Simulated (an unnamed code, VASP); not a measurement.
# CdF2: VASP beside the unnamed code

One calculation is typed for both programs; each brings its own data sets and cutoff. How far apart do they land? The cell comes out of the VASP series on this material, whose earlier steps may have relaxed, scaled or displaced it; both programs get it as it stands.

Method: plane waves, with VASP 6.6.1 beside it; zone-centre phonons at RPBE, in the unnamed code.

**1. Set-up**

Symmetry: Fm-3m, No. 225, cubic system. Conventional cell: a = 5.584 Å, b = 5.584 Å, c = 5.584 Å, α = 90.00°, β = 90.00°, γ = 90.00°. Nearest to Cd lie 8 F at 2.42 Å. F has 4 Cd at 2.42 Å nearest. Farther neighbours and most contacts between anions are not listed.

Coordinates:

```
Cd F
1.0
     0.00000    2.79207    2.79207
     2.79207    0.00000    2.79207
     2.79207    2.79207    0.00000
Cd F
1 2
Direct
  0.00000 0.00000 0.00000
  0.75000 0.75000 0.75000
  0.25000 0.25000 0.25000
```

**2. VASP: zone-centre phonons, RPBE**

Second derivatives magnify differences that forces hide, and they need a tight electronic threshold.

Lines of VASP's logs that name or quote its potential files are left out.

Input file INCAR:

```
SYSTEM = CdF2
PREC = Accurate
ENCUT = 520
EDIFF = 1E-08
NELM = 100
ISMEAR = -1
SIGMA = 0.05
LREAL = .FALSE.
ALGO = Normal
GGA = RP
LORBIT = 11
LWAVE = .FALSE.
LCHARG = .FALSE.
IBRION = 8
LEPSILON = .TRUE.
ISIF = 2
```

Input file POSCAR:

```
CdF2
1.0
    0.0000000000      2.7920697049      2.7920697049
    2.7920697049      0.0000000000      2.7920697049
    2.7920697049      2.7920697049      0.0000000000
Cd F
1 2
Direct
    0.0000000000      0.0000000000      0.0000000000
    0.7500000000      0.7500000000      0.7500000000
    0.2500000000      0.2500000000      0.2500000000
```

Input file KPOINTS:

```
Automatic mesh
0
Gamma
8 8 8
0 0 0
```

Potentials, in the order of the species: Cd and F (PBE family, release 64).

Launch:

```sh
> mpirun -np 1 vasp_std
```

Numbers of over 12 decimals in the logs are rounded to 6 here.

The program printed:

```text
[banner, memory and clock lines left out]
running    1 mpi-ranks, on    1 nodes
 distrk:  each k-point on    1 cores,    1 groups
 distr:  one band on    1 cores,    1 groups

 POSCAR found type information on POSCAR CdF
 POSCAR found :  2 types and       3 ions
|                                                                             |
|               ----> ADVICE to this user running VASP <----                  |
|                                                                             |
|     You enforced a specific xc type in the INCAR file but a different       |
|     [... a line on the potential file left out ...]
|     I HOPE YOU KNOW WHAT YOU ARE DOING!                                     |
|                                                                             |

 LDA part: xc-table for (Slater+PW92), standard interpolation
 POSCAR, INCAR and KPOINTS ok, starting setup
 FFT: planning ... GRIDC
 FFT: planning ... GRID_SOFT
 FFT: planning ... GRID
 WAVECAR not read
 entering main loop
       N       E                     dE             d eps       ncg     rms          rms(c)
DAV:   1     0.201856056001E+03    0.20186E+03   -0.15770E+04  1010   0.153E+03
DAV:   2    -0.324738889489E+01   -0.20510E+03   -0.20063E+03  1184   0.380E+02
DAV:   3    -0.119203657456E+02   -0.86730E+01   -0.86551E+01  1054   0.872E+01
DAV:   4    -0.119635397427E+02   -0.43174E-01   -0.43170E-01  1156   0.624E+00
DAV:   5    -0.119637069752E+02   -0.16723E-03   -0.16723E-03  1069   0.328E-01    0.951E+00
DAV:   6    -0.997559158548E+01    0.19881E+01   -0.59037E+00  1237   0.489E+01    0.643E+00
DAV:   7    -0.100455450012E+02   -0.69953E-01   -0.11357E+00   987   0.109E+01    0.362E+00
DAV:   8    -0.100483834406E+02   -0.28384E-02   -0.21157E-01  1055   0.447E+00    0.833E-01
DAV:   9    -0.100383982411E+02    0.99852E-02   -0.55375E-02  1084   0.261E+00    0.116E-01
DAV:  10    -0.100393297989E+02   -0.93156E-03   -0.41762E-03  1011   0.920E-01    0.176E-01
DAV:  11    -0.100395287580E+02   -0.19896E-03   -0.44827E-04  1070   0.218E-01    0.737E-02
DAV:  12    -0.100395932110E+02   -0.64453E-04   -0.18268E-04  1003   0.128E-01    0.244E-02
DAV:  13    -0.100395964493E+02   -0.32382E-05   -0.22980E-05  1085   0.435E-02    0.101E-02
DAV:  14    -0.100395957666E+02    0.68266E-06   -0.39620E-06  1016   0.249E-02    0.230E-03
DAV:  15    -0.100395958743E+02   -0.10764E-06   -0.26454E-07  1073   0.600E-03    0.512E-04
DAV:  16    -0.100395959057E+02   -0.31423E-07   -0.17498E-08   859   0.135E-03    0.803E-05
DAV:  17    -0.100395959111E+02   -0.53674E-08   -0.10411E-09   785   0.469E-04
   1 F= -.10039596E+02 E0= -.10039596E+02  d E =-.478046E-10
 Linear response reoptimize wavefunctions to high precision
DAV:   1    -0.100395959129E+02   -0.18845E-08   -0.58905E-10   610   0.273E-04
DAV:   2    -0.100395959129E+02    0.37289E-10   -0.42273E-11   497   0.698E-05
 Linear response G [H, r] |phi>, progress :
  Direction:   1
       N       E                     dE             d eps       ncg     rms
RMM:   1    -0.105812091600E+03   -0.10581E+03    0.35457E+01  1866   0.969E+01
RMM:   2    -0.105644108378E+03    0.16798E+00   -0.37087E+00  1510   0.179E+01
RMM:   3    -0.105651040604E+03   -0.69322E-02   -0.24764E-02  1644   0.123E+00
RMM:   4    -0.105651178081E+03   -0.13748E-03   -0.24167E-04  1694   0.988E-02
RMM:   5    -0.105651181227E+03   -0.31460E-05   -0.16209E-06  1713   0.109E-02
RMM:   6    -0.105651181480E+03   -0.25328E-06    0.11482E-06  1739   0.148E-03
RMM:   7    -0.105651181682E+03   -0.20200E-06   -0.91804E-07  1299   0.475E-04
RMM:   8    -0.105651181640E+03    0.42046E-07    0.27806E-05   960   0.367E-04
RMM:   9    -0.105651181616E+03    0.24453E-07   -0.54409E-05   950   0.361E-04
RMM:  10    -0.105651181641E+03   -0.25130E-07   -0.51897E-05   920   0.364E-04
RMM:  11    -0.105651181640E+03    0.57732E-09   -0.50307E-05   908   0.363E-04
 Linear response G [H, r] |phi>, progress :
  Direction:   2
       N       E                     dE             d eps       ncg     rms
RMM:   1    -0.104833732203E+03   -0.10483E+03    0.34716E+01  1841   0.952E+01
RMM:   2    -0.104498125973E+03    0.33561E+00   -0.32523E+00  1508   0.171E+01
RMM:   3    -0.104502504278E+03   -0.43783E-02   -0.19724E-02  1637   0.117E+00
RMM:   4    -0.104502553382E+03   -0.49104E-04   -0.15822E-04  1683   0.913E-02
RMM:   5    -0.104502555349E+03   -0.19668E-05   -0.40279E-08  1708   0.976E-03
RMM:   6    -0.104502555598E+03   -0.24914E-06    0.60959E-07  1727   0.132E-03
RMM:   7    -0.104502555747E+03   -0.14881E-06    0.19581E-06  1327   0.463E-04
RMM:   8    -0.104502555822E+03   -0.75271E-07    0.58962E-05   986   0.388E-04
RMM:   9    -0.104502555833E+03   -0.10961E-07    0.69421E-05   991   0.384E-04
RMM:  10    -0.104502555804E+03    0.29414E-07    0.68149E-05   980   0.383E-04
[...]
RMM:   5    -0.102792282060E+03   -0.40400E-05   -0.79014E-06  1686   0.111E-02
RMM:   6    -0.102792282111E+03   -0.50228E-07    0.24949E-07  1656   0.146E-03
RMM:   7    -0.102792282135E+03   -0.24741E-07   -0.71948E-08  1233   0.381E-04
RMM:   8    -0.102792282111E+03    0.24102E-07    0.47818E-05   914   0.278E-04
RMM:   9    -0.102792282166E+03   -0.54784E-07    0.11860E-04   895   0.269E-04
RMM:  10    -0.102792282168E+03   -0.19645E-08    0.11301E-04   858   0.271E-04
[...]
RMM:   5    -0.228828751989E+00   -0.25672E-02   -0.18436E-04  2965   0.132E-01    0.106E-02
RMM:   6    -0.228943384585E+00   -0.11463E-03   -0.40426E-06  3132   0.170E-02    0.470E-03
RMM:   7    -0.229145660550E+00   -0.20228E-03   -0.28163E-06  3113   0.134E-02    0.783E-04
RMM:   8    -0.229145718970E+00   -0.58420E-07   -0.57196E-08  3094   0.215E-03    0.494E-04
RMM:   9    -0.229145551499E+00    0.16747E-06   -0.32213E-08  2931   0.134E-03    0.608E-05
RMM:  10    -0.229143646902E+00    0.19046E-05    0.25841E-09  2620   0.184E-04    0.302E-05
RMM:  11    -0.229143218247E+00    0.42865E-06    0.87467E-10  2043   0.102E-04    0.599E-06
 change of polarisation eV/A/(eV/A) component  1 :     0.425     0.040     0.017
 dielectric tensor                  component  1 :     2.768     0.168     0.070
 Linear response to external field, progress :
  Direction:   2
       N       E                     dE             d eps       ncg     rms          rms(c)
RMM:   1    -0.209045053643E+00   -0.20905E+00   -0.69417E-01  3640   0.280E+00
RMM:   2    -0.217589257399E+00   -0.85442E-02   -0.46288E-03  3037   0.479E-01    0.703E-01
RMM:   3    -0.215936284864E+00    0.16530E-02   -0.23280E-03  2894   0.440E-01    0.406E-01
RMM:   4    -0.226261724916E+00   -0.10325E-01   -0.43464E-03  2975   0.615E-01    0.596E-02
RMM:   5    -0.228825393311E+00   -0.25637E-02   -0.18388E-04  2973   0.132E-01    0.106E-02
RMM:   6    -0.228944577153E+00   -0.11918E-03   -0.40666E-06  3121   0.171E-02    0.469E-03
RMM:   7    -0.229145245705E+00   -0.20067E-03   -0.28168E-06  3113   0.133E-02    0.787E-04
RMM:   8    -0.229145688684E+00   -0.44298E-06   -0.53797E-08  3096   0.212E-03    0.482E-04
RMM:   9    -0.229145448968E+00    0.23972E-06   -0.35591E-08  2931   0.135E-03    0.559E-05
RMM:  10    -0.229143739717E+00    0.17093E-05    0.93133E-10  2595   0.176E-04    0.324E-05
RMM:  11    -0.229143065097E+00    0.67462E-06   -0.97632E-10  2116   0.106E-04    0.616E-06
 change of polarisation eV/A/(eV/A) component  2 :     0.024     0.425    -0.016
 dielectric tensor                  component  2 :     0.102     2.768    -0.066
 Linear response to external field, progress :
  Direction:   3
       N       E                     dE             d eps       ncg     rms          rms(c)
RMM:   1    -0.209040567883E+00   -0.20904E+00   -0.69413E-01  3639   0.280E+00
RMM:   2    -0.217589236945E+00   -0.85487E-02   -0.46312E-03  3037   0.479E-01    0.703E-01
RMM:   3    -0.215936378547E+00    0.16529E-02   -0.23280E-03  2892   0.440E-01    0.406E-01
RMM:   4    -0.226261774916E+00   -0.10325E-01   -0.43466E-03  2976   0.615E-01    0.596E-02
RMM:   5    -0.228825322675E+00   -0.25635E-02   -0.18389E-04  2975   0.132E-01    0.106E-02
RMM:   6    -0.228944618825E+00   -0.11930E-03   -0.40661E-06  3121   0.171E-02    0.469E-03
RMM:   7    -0.229145256826E+00   -0.20064E-03   -0.28167E-06  3110   0.133E-02    0.787E-04
RMM:   8    -0.229145699806E+00   -0.44298E-06   -0.53882E-08  3092   0.212E-03    0.482E-04
RMM:   9    -0.229145461539E+00    0.23827E-06   -0.35842E-08  2933   0.135E-03    0.559E-05
RMM:  10    -0.229143751786E+00    0.17098E-05    0.35070E-10  2596   0.176E-04    0.324E-05
RMM:  11    -0.229143077777E+00    0.67401E-06   -0.93930E-10  2113   0.106E-04    0.616E-06
 change of polarisation eV/A/(eV/A) component  3 :    -0.002     0.007     0.425
 dielectric tensor                  component  3 :    -0.009     0.030     2.768
 Linear response DOF=           2
 Linear response progress:
  Degree of freedom:   1/  2
       N       E                     dE             d eps       ncg     rms          rms(c)
RMM:   1    -0.439974280590E+00   -0.43997E+00   -0.24628E-01  3353   0.346E+00
RMM:   2    -0.438993529127E+00    0.98075E-03   -0.44446E-03  3130   0.502E-01    0.139E-01
RMM:   3    -0.437755938494E+00    0.12376E-02   -0.38343E-04  3176   0.137E-01    0.675E-02
RMM:   4    -0.436700547690E+00    0.10554E-02   -0.18985E-04  3047   0.106E-01    0.197E-02
RMM:   5    -0.436341267653E+00    0.35928E-03   -0.11701E-05  2844   0.338E-02    0.457E-03
RMM:   6    -0.436351945311E+00   -0.10678E-04   -0.19376E-06  3153   0.101E-02    0.234E-03
RMM:   7    -0.436352114706E+00   -0.16940E-06   -0.14654E-07  3249   0.298E-03    0.437E-04
RMM:   8    -0.436349500970E+00    0.26137E-05   -0.73571E-09  3256   0.697E-04    0.764E-05
RMM:   9    -0.436349784828E+00   -0.28386E-06   -0.15096E-09  3266   0.228E-04    0.179E-05
RMM:  10    -0.436349874121E+00   -0.89292E-07   -0.39000E-10  3295   0.417E-05    0.125E-05
RMM:  11    -0.436349967933E+00   -0.93812E-07   -0.44770E-10  3294   0.201E-05    0.330E-06
RMM:  12    -0.436349982401E+00   -0.14468E-07   -0.35718E-10  2772   0.817E-06    0.197E-07
RMM:  13    -0.436349983355E+00   -0.95447E-09   -0.67052E-10  1369   0.458E-06    0.156E-07
 first order change of Fermi-energy  -0.37920E-04
 force on displaced ion       1 direction 1 :  -3.199   0.000   0.000
 Born effective charge ion    1 direction 1 :   2.469   0.000   0.000
 Linear response progress:
  Degree of freedom:   2/  2
       N       E                     dE             d eps       ncg     rms          rms(c)
RMM:   1    -0.535714320761E+00   -0.53571E+00    0.69398E-01  6154   0.514E+00
RMM:   2    -0.534064457259E+00    0.16499E-02   -0.50303E-03  4855   0.650E-01    0.108E-01
RMM:   3    -0.535445127613E+00   -0.13807E-02   -0.27752E-04  4413   0.141E-01    0.617E-02
RMM:   4    -0.537211778277E+00   -0.17667E-02   -0.20816E-04  4455   0.112E-01    0.122E-02
RMM:   5    -0.537279477900E+00   -0.67700E-04   -0.69962E-06  5028   0.221E-02    0.237E-03
RMM:   6    -0.537228635161E+00    0.50843E-04   -0.22566E-07  4573   0.378E-03    0.840E-04
RMM:   7    -0.537226224207E+00    0.24110E-05   -0.49021E-08  5038   0.187E-03    0.957E-05
RMM:   8    -0.537227592718E+00   -0.13685E-05   -0.63884E-10  5227   0.319E-04    0.503E-05
RMM:   9    -0.537226103956E+00    0.14888E-05   -0.68963E-10  5000   0.146E-04    0.956E-06
RMM:  10    -0.537225931647E+00    0.17231E-06   -0.16958E-10  5325   0.388E-05    0.379E-06
RMM:  11    -0.537225951972E+00   -0.20325E-07   -0.24679E-12  5076   0.179E-05    0.106E-06
RMM:  12    -0.537225955457E+00   -0.34853E-08   -0.63339E-11  3254   0.734E-06    0.547E-07
 first order change of Fermi-energy   0.73219E-04
 force on displaced ion       2 direction 1 :  -3.375   0.000   0.000
 Born effective charge ion    2 direction 1 :  -1.236   0.000   0.000
 Born effective charges drift removed
 Linear response finished
```

(Continued in part 2 of 2.)

[Lines on the potential files, build, host, timing and source positions are cut from VASP's logs without a mark.]

[Logs are printed without paths, hosts, clocks, repeated set-up lines and the standing remarks that a program may print on its own settings, such as how far it seeks lower states.]

[Hosts, paths, dates, database ids (printed as entryN), source tags and the programs' standing remarks are cut or masked in the printed files.]
